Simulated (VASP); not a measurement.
# Hf2SnC under strain

How does the pressure of Hf2SnC answer to a change of volume? The bands are shown for each cell. All runs use PBEsol. Left out of this account: 1 further run (fields: a reference on another mesh). The start is a computed cell from the Materials Project.

Program: VASP 6.6.1. Level of theory: PBEsol; plane waves and PAW (Hf_pv, Sn_d, C). Results are calculated unless marked as measured.

## (1) The starting structure

The structure is hexagonal, space group P6_3/mmc (No. 194). Conventional cell: a = 3.327 Å, b = 3.327 Å, c = 14.416 Å, α = 90.00°, β = 90.00°, γ = 120.00°. Hf has 3 C at 2.27 Å and 3 Sn at 3.06 Å and 3 Hf at 3.10 Å nearest. Nearest to Sn lie 6 Hf at 3.06 Å and 6 Sn at 3.33 Å. C has 6 Hf at 2.27 Å nearest. Farther neighbours are not listed.

As a file:

```cif
data_structure
_symmetry_space_group_name_H-M 'P 1'
_symmetry_Int_Tables_number 1
_cell_length_a 3.3268
_cell_length_b 3.3268
_cell_length_c 14.4163
_cell_angle_alpha 90.000
_cell_angle_beta 90.000
_cell_angle_gamma 120.000
_cell_volume 138.18
loop_
_atom_site_label
_atom_site_type_symbol
_atom_site_fract_x
_atom_site_fract_y
_atom_site_fract_z
_atom_site_occupancy
Hf1 Hf 0.33333 0.66667 0.08439 1
Hf2 Hf 0.66667 0.33333 0.58439 1
Hf3 Hf 0.66667 0.33333 0.91561 1
Hf4 Hf 0.33333 0.66667 0.41561 1
Sn5 Sn 0.33333 0.66667 0.75000 1
Sn6 Sn 0.66667 0.33333 0.25000 1
C7 C 0.00000 0.00000 0.00000 1
C8 C 0.00000 0.00000 0.50000 1
```

## (2) Bands, cell as listed

Levels along the symmetry lines show where the bands peak and cross; KPOINTS_OPT computes them in the converged potential. PBEsol restores the gradient expansion of exchange and is tuned for the cells of solids.

The input, INCAR:

```
SYSTEM = Hf2SnC
PREC = Accurate
ENCUT = 520
EDIFF = 1E-06
NELM = 100
ISMEAR = -1
SIGMA = 0.05
LREAL = .FALSE.
ALGO = Normal
GGA = PS
NBANDS = 59
LASPH = .TRUE.
LORBIT = 11
LWAVE = .FALSE.
LCHARG = .FALSE.
KPAR = 8
```

The input, POSCAR:

```
Hf2SnC
1.0
    3.3267918323      0.0000000000      0.0000000000
   -1.6633959161      2.8810862398      0.0000000000
    0.0000000000      0.0000000000     14.4162795200
Hf Sn C
4 2 2
Direct
    0.3333333300      0.6666666700      0.0843876500
    0.6666666700      0.3333333300      0.5843876500
    0.6666666700      0.3333333300      0.9156123500
    0.3333333300      0.6666666700      0.4156123500
    0.3333333300      0.6666666700      0.7500000000
    0.6666666700      0.3333333300      0.2500000000
    0.0000000000      0.0000000000      0.0000000000
    0.0000000000      0.0000000000      0.5000000000
```

The input, KPOINTS:

```
Automatic mesh
0
Gamma
10 10 2
0 0 0
```

The input, KPOINTS_OPT:

```
Line mode
12
Line-mode
Reciprocal
  0.00000000   0.00000000   0.00000000 GAMMA
  0.50000000   0.00000000   0.00000000 M

  0.50000000   0.00000000   0.00000000 M
  0.33333333   0.33333333   0.00000000 K

  0.33333333   0.33333333   0.00000000 K
  0.00000000   0.00000000   0.00000000 GAMMA

  0.00000000   0.00000000   0.00000000 GAMMA
  0.00000000   0.00000000   0.50000000 A

  0.00000000   0.00000000   0.50000000 A
  0.50000000   0.00000000   0.50000000 L

  0.50000000   0.00000000   0.50000000 L
  0.33333333   0.33333333   0.50000000 H

  0.33333333   0.33333333   0.50000000 H
  0.00000000   0.00000000   0.50000000 A

  0.50000000   0.00000000   0.50000000 L
  0.50000000   0.00000000   0.00000000 M

  0.33333333   0.33333333   0.00000000 K
  0.33333333   0.33333333   0.50000000 H
```

Potentials, in the order of the species: Hf_pv, Sn_d and C (PBE family, release 64).

On the command line:

```sh
$ mpirun -np 8 vasp_std
```

Log:

```text
[banner, memory and clock lines left out]
running    8 mpi-ranks, on    1 nodes
 distrk:  each k-point on    1 cores,    8 groups
 distr:  one band on    1 cores,    1 groups

 POSCAR found type information on POSCAR HfSnC
 POSCAR found :  3 types and       8 ions
|                                                                             |
|           W    W    AA    RRRRR   N    N  II  N    N   GGGG   !!!           |
|           W    W   A  A   R    R  NN   N  II  NN   N  G    G  !!!           |
|           W    W  A    A  R    R  N N  N  II  N N  N  G       !!!           |
|           W WW W  AAAAAA  RRRRR   N  N N  II  N  N N  G  GGG   !            |
|           WW  WW  A    A  R   R   N   NN  II  N   NN  G    G                |
|           W    W  A    A  R    R  N    N  II  N    N   GGGG   !!!           |
|                                                                             |
|     For optimal performance we recommend to set                             |
|       NCORE = 2 up to number-of-cores-per-socket                            |
|     NCORE specifies how many cores store one orbital (NPAR=cpu/NCORE).      |
|     This setting can greatly improve the performance of VASP for DFT.       |
|     The default, NCORE=1 might be grossly inefficient on modern             |
|     multi-core architectures or massively parallel machines. Do your        |
|     Unfortunately you need to use the default for GW and RPA                |
|     calculations (for HF NCORE is supported but not extensively tested      |
|     yet).                                                                   |
|                                                                             |

|                                                                             |
|               ----> ADVICE to this user running VASP <----                  |
|                                                                             |
|     You enforced a specific xc type in the INCAR file but a different       |
|     [... a line on the potential file left out ...]
|     I HOPE YOU KNOW WHAT YOU ARE DOING!                                     |
|                                                                             |

 LDA part: xc-table for (Slater+PW92), standard interpolation
 POSCAR, INCAR and KPOINTS ok, starting setup
 FFT: planning ... GRIDC
 FFT: planning ... GRID_SOFT
 FFT: planning ... GRID
 WAVECAR not read
 entering main loop
       N       E                     dE             d eps       ncg     rms          rms(c)
DAV:   1     0.698125996525E+03    0.69813E+03   -0.35501E+04  3576   0.165E+03
DAV:   2     0.216510102918E+02   -0.67647E+03   -0.62973E+03  3320   0.494E+02
DAV:   3    -0.791459902845E+02   -0.10080E+03   -0.95916E+02  3760   0.144E+02
DAV:   4    -0.855203647915E+02   -0.63744E+01   -0.62585E+01  4272   0.349E+01
DAV:   5    -0.857310972024E+02   -0.21073E+00   -0.21012E+00  4152   0.687E+00    0.106E+02
DAV:   6    -0.766009401555E+02    0.91302E+01   -0.21160E+01  3937   0.169E+01    0.617E+01
DAV:   7    -0.767485864851E+02   -0.14765E+00   -0.62251E+00  3880   0.835E+00    0.189E+01
DAV:   8    -0.766975734051E+02    0.51013E-01   -0.51820E-01  3850   0.277E+00    0.362E+00
DAV:   9    -0.766782237285E+02    0.19350E-01   -0.94220E-02  4112   0.131E+00    0.167E+00
DAV:  10    -0.766766253008E+02    0.15984E-02   -0.19263E-02  3977   0.635E-01    0.836E-01
DAV:  11    -0.766763548126E+02    0.27049E-03   -0.18493E-03  4032   0.206E-01    0.233E-01
DAV:  12    -0.766763646274E+02   -0.98148E-05   -0.26835E-04  4142   0.568E-02    0.167E-01
DAV:  13    -0.766763446390E+02    0.19988E-04   -0.86717E-05  3848   0.318E-02    0.227E-02
DAV:  14    -0.766763447167E+02   -0.77680E-07   -0.10207E-05  3573   0.112E-02    0.191E-02
DAV:  15    -0.766763444386E+02    0.27813E-06   -0.13333E-06  2728   0.355E-03
   1 F= -.76676344E+02 E0= -.76666481E+02  d E =-.197278E-01
 Start KPOINTS_OPT (optional k-point list driver)
k-point batch [1-28\108]
       N       E                     dE             ncg
DAV:   1     0.642443721352E+03   -0.60708E+05     3603
DAV:   2    -0.180114082489E+05   -0.18654E+05     3328
DAV:   3    -0.207935490031E+05   -0.27821E+04     3733
DAV:   4    -0.209649429180E+05   -0.17139E+03     4192
DAV:   5    -0.209707690335E+05   -0.58261E+01     4176
DAV:   6    -0.209710176067E+05   -0.24857E+00     4332
DAV:   7    -0.209710286300E+05   -0.11023E-01     4957
DAV:   8    -0.209710286906E+05   -0.60633E-04     4257
DAV:   9    -0.209710286916E+05   -0.10073E-05     2938
DAV:  10    -0.209710286919E+05   -0.29673E-06     2753
[...]
k-point batch [85-108\108]
       N       E                     dE             ncg
DAV:   1     0.109240307969E+04   -0.68690E+05     3074
DAV:   2    -0.146918356113E+05   -0.15784E+05     2840
DAV:   3    -0.170372158537E+05   -0.23454E+04     3171
DAV:   4    -0.171782192961E+05   -0.14100E+03     3600
DAV:   5    -0.171830853068E+05   -0.48660E+01     3704
DAV:   6    -0.171832524744E+05   -0.16717E+00     3761
DAV:   7    -0.171832605276E+05   -0.80532E-02     4240
DAV:   8    -0.171832605665E+05   -0.38834E-04     3678
DAV:   9    -0.171832605671E+05   -0.63571E-06     2504
```

Wall time 2.2 min (8 MPI ranks of Intel Xeon 6975P-C (Granite Rapids), shared host); peak memory 4.3 GiB.

The logs omit lines about the potential files and the build; timing stands in the text.

From OUTCAR (step 2):

```text
ion  position               nearest neighbor table
   1  0.333  0.667  0.084-   7 2.27   7 2.27   7 2.27   6 3.06   6 3.06   6 3.06   3 3.10   3 3.10
                             3 3.10
   2  0.667  0.333  0.584-   8 2.27   8 2.27   8 2.27   5 3.06   5 3.06   5 3.06   4 3.10   4 3.10
                             4 3.10
   3  0.667  0.333  0.916-   7 2.27   7 2.27   7 2.27   5 3.06   5 3.06   5 3.06   1 3.10   1 3.10
                             1 3.10
   4  0.333  0.667  0.416-   8 2.27   8 2.27   8 2.27   6 3.06   6 3.06   6 3.06   2 3.10   2 3.10
                             2 3.10
   5  0.333  0.667  0.750-   2 3.06   3 3.06   2 3.06   3 3.06   2 3.06   3 3.06
   6  0.667  0.333  0.250-   1 3.06   4 3.06   1 3.06   4 3.06   1 3.06   4 3.06
   7  0.000  0.000  0.000-   1 2.27   3 2.27   1 2.27   3 2.27   3 2.27   1 2.27
   8  0.000  0.000  0.500-   2 2.27   4 2.27   4 2.27   2 2.27   2 2.27   4 2.27

  LATTYP: Found a hexagonal cell.
 ALAT       =     3.3267918323
 C/A-ratio  =     4.3333879145

 Subroutine GETGRP returns: Found 24 space group operations
 (whereof 12 operations were pure point group operations)

The static configuration has the point symmetry D_3d.
 The point group associated with its full space group is D_6h.

 Found     28 irreducible k-points:

   k-points           NKPTS =     28   k-points in BZ     NKDIM =     28   number of bands    NBANDS=     59

   dimension x,y,z NGX =    28 NGY =   28 NGZ =  108
   dimension x,y,z NGXF=    56 NGYF=   56 NGZF=  216

   ENCUT  =  520.0 eV  38.22 Ry    6.18 a.u.   6.19  6.19 26.80*2*pi/ulx,y,z

   NELECT =      76.0000    total number of electrons

 k-points in reciprocal lattice and weights: Automatic mesh
   0.00000000  0.00000000  0.00000000       0.005
   0.10000000  0.00000000  0.00000000       0.030
   0.20000000  0.00000000  0.00000000       0.030
   0.30000000  0.00000000  0.00000000       0.030
   0.40000000  0.00000000  0.00000000       0.030
   0.50000000  0.00000000  0.00000000       0.015
   0.10000000  0.10000000  0.00000000       0.030
   0.20000000  0.10000000  0.00000000       0.060
   0.30000000  0.10000000  0.00000000       0.060
[...]
0.40000000  0.20000000  0.50000000       0.030
   0.30000000  0.30000000  0.50000000       0.030

 average (electrostatic) potential at core
       1 -34.5460       2 -34.5460       3 -34.5460       4 -34.5460       5 -99.3618
       6 -99.3618       7 -47.1082       8 -47.1082

 E-fermi :   7.3060

 k-point     1 :       0.0000    0.0000    0.0000
  band No.  band energies     occupation
    ...
     30       4.1653      2.00000
     31       4.1653      2.00000
     32       4.1945      2.00000
     33       4.1945      2.00000
     34       4.7604      2.00000
     35       7.3695      0.43805
     36       8.0558      0.00000
     37       8.1654      0.00000
     38       8.1654      0.00000
     39       8.2103      0.00000
    ...

 k-point     2 :       0.1000    0.0000    0.0000
  band No.  band energies     occupation
    ...
     30       3.8957      2.00000
     31       4.2183      2.00000
     32       4.2436      2.00000
     33       4.5357      2.00000
     34       4.8002      2.00000
     35       7.4096      0.22342
     36       7.6307      0.00302
     37       7.7163      0.00055
     38       8.1327      0.00000
     39       8.3166      0.00000
    ...

 k-point     3 :       0.2000    0.0000    0.0000
  band No.  band energies     occupation
    ...
     33       4.6160      2.00000
     34       5.0807      2.00000
     35       6.5754      2.00000
     36       6.7763      1.99995
     37       7.1683      1.88012
     38       7.3913      0.30711
     39       8.3501      0.00000
     40       8.5328      0.00000
     41       8.8525      0.00000
     42       9.1026      0.00000
    ...

  Total       -2.7259428     -2.7259428     -2.1772746     -0.0000000      0.0000000      0.0000000
  in kB      -31.6076528    -31.6076528    -25.2457754     -0.0000000      0.0000000      0.0000000
  external PRESSURE =     -29.4870270 kB  Pullay stress =       0.0000000 kB

  energy-cutoff  :      520.00
  volume of cell :      138.18
      direct lattice vectors                 reciprocal lattice vectors
     3.326791832  0.000000000  0.000000000     0.300589893  0.173545655  0.000000000
    -1.663395916  2.881086240  0.000000000     0.000000000  0.347091311  0.000000000
     0.000000000  0.000000000 14.416279520     0.000000000  0.000000000  0.069366025

 POSITION                                       TOTAL-FORCE (eV/Angst)
 -----------------------------------------------------------------------------------
     -0.00000      1.92072      1.21656         0.000000     -0.000000     -0.088148
      1.66340      0.96036      8.42470         0.000000      0.000000     -0.088148
      1.66340      0.96036     13.19972        -0.000000      0.000000      0.088148
     -0.00000      1.92072      5.99158        -0.000000     -0.000000      0.088148
     -0.00000      1.92072     10.81221         0.000000      0.000000     -0.000000
      1.66340      0.96036      3.60407        -0.000000     -0.000000     -0.000000
      0.00000      0.00000      0.00000        -0.000000      0.000000     -0.000000
      0.00000      0.00000      7.20814        -0.000000      0.000000     -0.000000
 -----------------------------------------------------------------------------------
    total drift:                               -0.000009      0.000005     -0.000000

  FREE ENERGIE OF THE ION-ELECTRON SYSTEM (eV)
  ---------------------------------------------------
  free  energy   TOTEN  =       -76.6763444386 eV

  energy  without entropy=      -76.6566166427  energy(sigma->0) =      -76.66648054

 total charge
# of ion       s       p       d       tot
------------------------------------------
    1        0.308   6.510   1.713   8.532
    2        0.308   6.510   1.713   8.532
    3        0.308   6.510   1.713   8.532
    4        0.308   6.510   1.713   8.532
    5        1.167   1.242   9.995  12.405
    6        1.167   1.242   9.995  12.405
    7        0.863   1.524   0.000   2.387
    8        0.863   1.524   0.000   2.387
--------------------------------------------------
tot          5.294  31.574  26.841  63.709

[... 3 further parts left out ...]
```

Spin-orbit coupling is off here; with elements this heavy it splits and shifts levels by tenths of an eV or more. Harder data sets than Hf_pv exist (the GW ones), and pressures, volumes and forces can shift noticeably with them. The PAW data sets were made with PBE, which is usual practice but a small mismatch for other functionals. At this level the cell is under a tension of 2.9 GPa, so at these settings it is away from equilibrium.

Numbers from this step:

| Item | Value |
| --- | --- |
| SCF cycles | 15 |
| electrons | 76 |
| bands | 59 |
| irreducible k-points | 28 |
| symmetry operations | 24 |
| free energy (TOTEN) | -76.6763 eV |
| energy at zero smearing | -76.6665 eV |
| Fermi energy | 7.306 eV |
| pressure | -2.949 GPa |
| metallic | yes |

Electronic bands along the path, in eV, zero at the Fermi level; # counts the bands kept:

| point | #11 | #12 | #13 | #14 | #15 | #16 | #17 | #18 |
| --- | --- | --- | --- | --- | --- | --- | --- | --- |
| Γ | 0.06 | 0.75 | 0.86 | 0.86 | 0.90 | 0.90 | 2.26 | 2.26 |
| 0.55 of the way | -1.53 | -1.13 | -1.11 | -0.81 | 1.28 | 1.32 | 1.73 | 2.00 |
| M | -2.24 | -2.08 | -1.95 | -1.93 | 1.24 | 1.51 | 2.15 | 2.34 |
| 0.45 of the way | -2.13 | -2.11 | -1.80 | -1.31 | -0.39 | 0.70 | 1.49 | 1.50 |
| K | -2.65 | -2.46 | -2.14 | -2.14 | -0.59 | 0.88 | 1.09 | 1.09 |
| 0.45 of the way | -1.82 | -1.34 | -0.69 | -0.69 | 0.05 | 0.10 | 0.73 | 1.75 |
| Γ | 0.06 | 0.75 | 0.86 | 0.86 | 0.90 | 0.90 | 2.26 | 2.26 |
| 0.45 of the way | 0.17 | 0.69 | 0.87 | 0.87 | 0.90 | 0.90 | 2.30 | 2.30 |
| A | 0.46 | 0.46 | 0.88 | 0.88 | 0.88 | 0.88 | 2.44 | 2.44 |
| 0.45 of the way | -0.91 | -0.91 | -0.32 | -0.32 | 1.35 | 1.35 | 1.43 | 1.43 |
| L | -2.15 | -2.15 | -1.93 | -1.93 | 1.77 | 1.77 | 1.78 | 1.78 |
| 0.45 of the way | -2.13 | -2.13 | -1.55 | -1.55 | 0.12 | 0.12 | 1.53 | 1.53 |
| H | -2.73 | -2.73 | -2.08 | -2.08 | 0.01 | 0.01 | 1.04 | 1.04 |
| 0.45 of the way | -1.62 | -1.62 | -0.53 | -0.53 | -0.16 | -0.16 | 1.53 | 1.53 |
| A | 0.46 | 0.46 | 0.88 | 0.88 | 0.88 | 0.88 | 2.44 | 2.44 |
| jump to L | -2.15 | -2.15 | -1.93 | -1.93 | 1.77 | 1.77 | 1.78 | 1.78 |
| 0.45 of the way | -2.20 | -2.10 | -1.94 | -1.93 | 1.42 | 1.60 | 2.00 | 2.14 |
| M | -2.24 | -2.08 | -1.95 | -1.93 | 1.24 | 1.51 | 2.15 | 2.34 |
| jump to K | -2.65 | -2.46 | -2.14 | -2.14 | -0.59 | 0.88 | 1.09 | 1.09 |
| 0.45 of the way | -2.69 | -2.53 | -2.11 | -2.11 | -0.45 | 0.59 | 1.07 | 1.07 |
| H | -2.73 | -2.73 | -2.08 | -2.08 | 0.01 | 0.01 | 1.04 | 1.04 |

Of the projections kept (Hf, Sn, C), the largest for each band there; the rest of the weight can lie on other orbitals:

| point | #11 | #12 | #13 | #14 | #15 | #16 | #17 | #18 |
| --- | --- | --- | --- | --- | --- | --- | --- | --- |
| Γ | Hf 0.88 | Hf 0.98 | Hf 0.99 | Hf 0.99 | Hf 1.00 | Hf 1.00 | Hf 0.90 | Hf 0.90 |
| M | Hf 0.62 | Hf 0.56 | Hf 0.98 | Hf 0.92 | Hf 0.80 | Hf 0.53 | Sn 0.55 | Hf 0.71 |
| K | Sn 0.51 | Hf 0.41 | Hf 0.62 | Hf 0.62 | Hf 0.94 | Hf 0.82 | Hf 0.79 | Hf 0.79 |
| Γ | Hf 0.88 | Hf 0.98 | Hf 0.99 | Hf 0.99 | Hf 1.00 | Hf 1.00 | Hf 0.90 | Hf 0.90 |
| A | Hf 0.93 | Hf 0.93 | Hf 0.99 | Hf 0.99 | Hf 0.99 | Hf 0.99 | Hf 0.93 | Hf 0.93 |
| L | Hf 0.60 | Hf 0.60 | Hf 0.94 | Hf 0.94 | Hf 0.75 | Hf 0.75 | Hf 0.48 | Hf 0.48 |

Force by atom:

| atom | x (eV/Å) | y (eV/Å) | z (eV/Å) | size |
| --- | --- | --- | --- | --- |
| Hf1 | 0.0000 | 0.0000 | -0.0881 | 0.0881 |
| Hf2 | 0.0000 | 0.0000 | -0.0881 | 0.0881 |
| Hf3 | 0.0000 | 0.0000 | 0.0881 | 0.0881 |
| Hf4 | 0.0000 | 0.0000 | 0.0881 | 0.0881 |
| Sn5 | 0.0000 | 0.0000 | 0.0000 | 0.0000 |
| Sn6 | 0.0000 | 0.0000 | 0.0000 | 0.0000 |
| C7 | 0.0000 | 0.0000 | 0.0000 | 0.0000 |
| C8 | 0.0000 | 0.0000 | 0.0000 | 0.0000 |

There is no gap at this level.

(Continued in part 2 of 5.)

[Lines on the potential files, build, host, timing and source positions are cut from VASP's logs without a mark.]

[Logs are printed without paths, hosts, clocks, repeated set-up lines and the standing remarks that a program may print on its own settings, such as how far it seeks lower states.]

[Hosts, paths, dates, database ids (printed as entryN), source tags and the programs' standing remarks are cut or masked in the printed files.]

[A measured line is paired with the nearest computed mode of its activity, which favours agreement.]

[In band tables of VASP the shares of atoms and orbitals are scaled to a sum of 1 inside the atoms' spheres.]
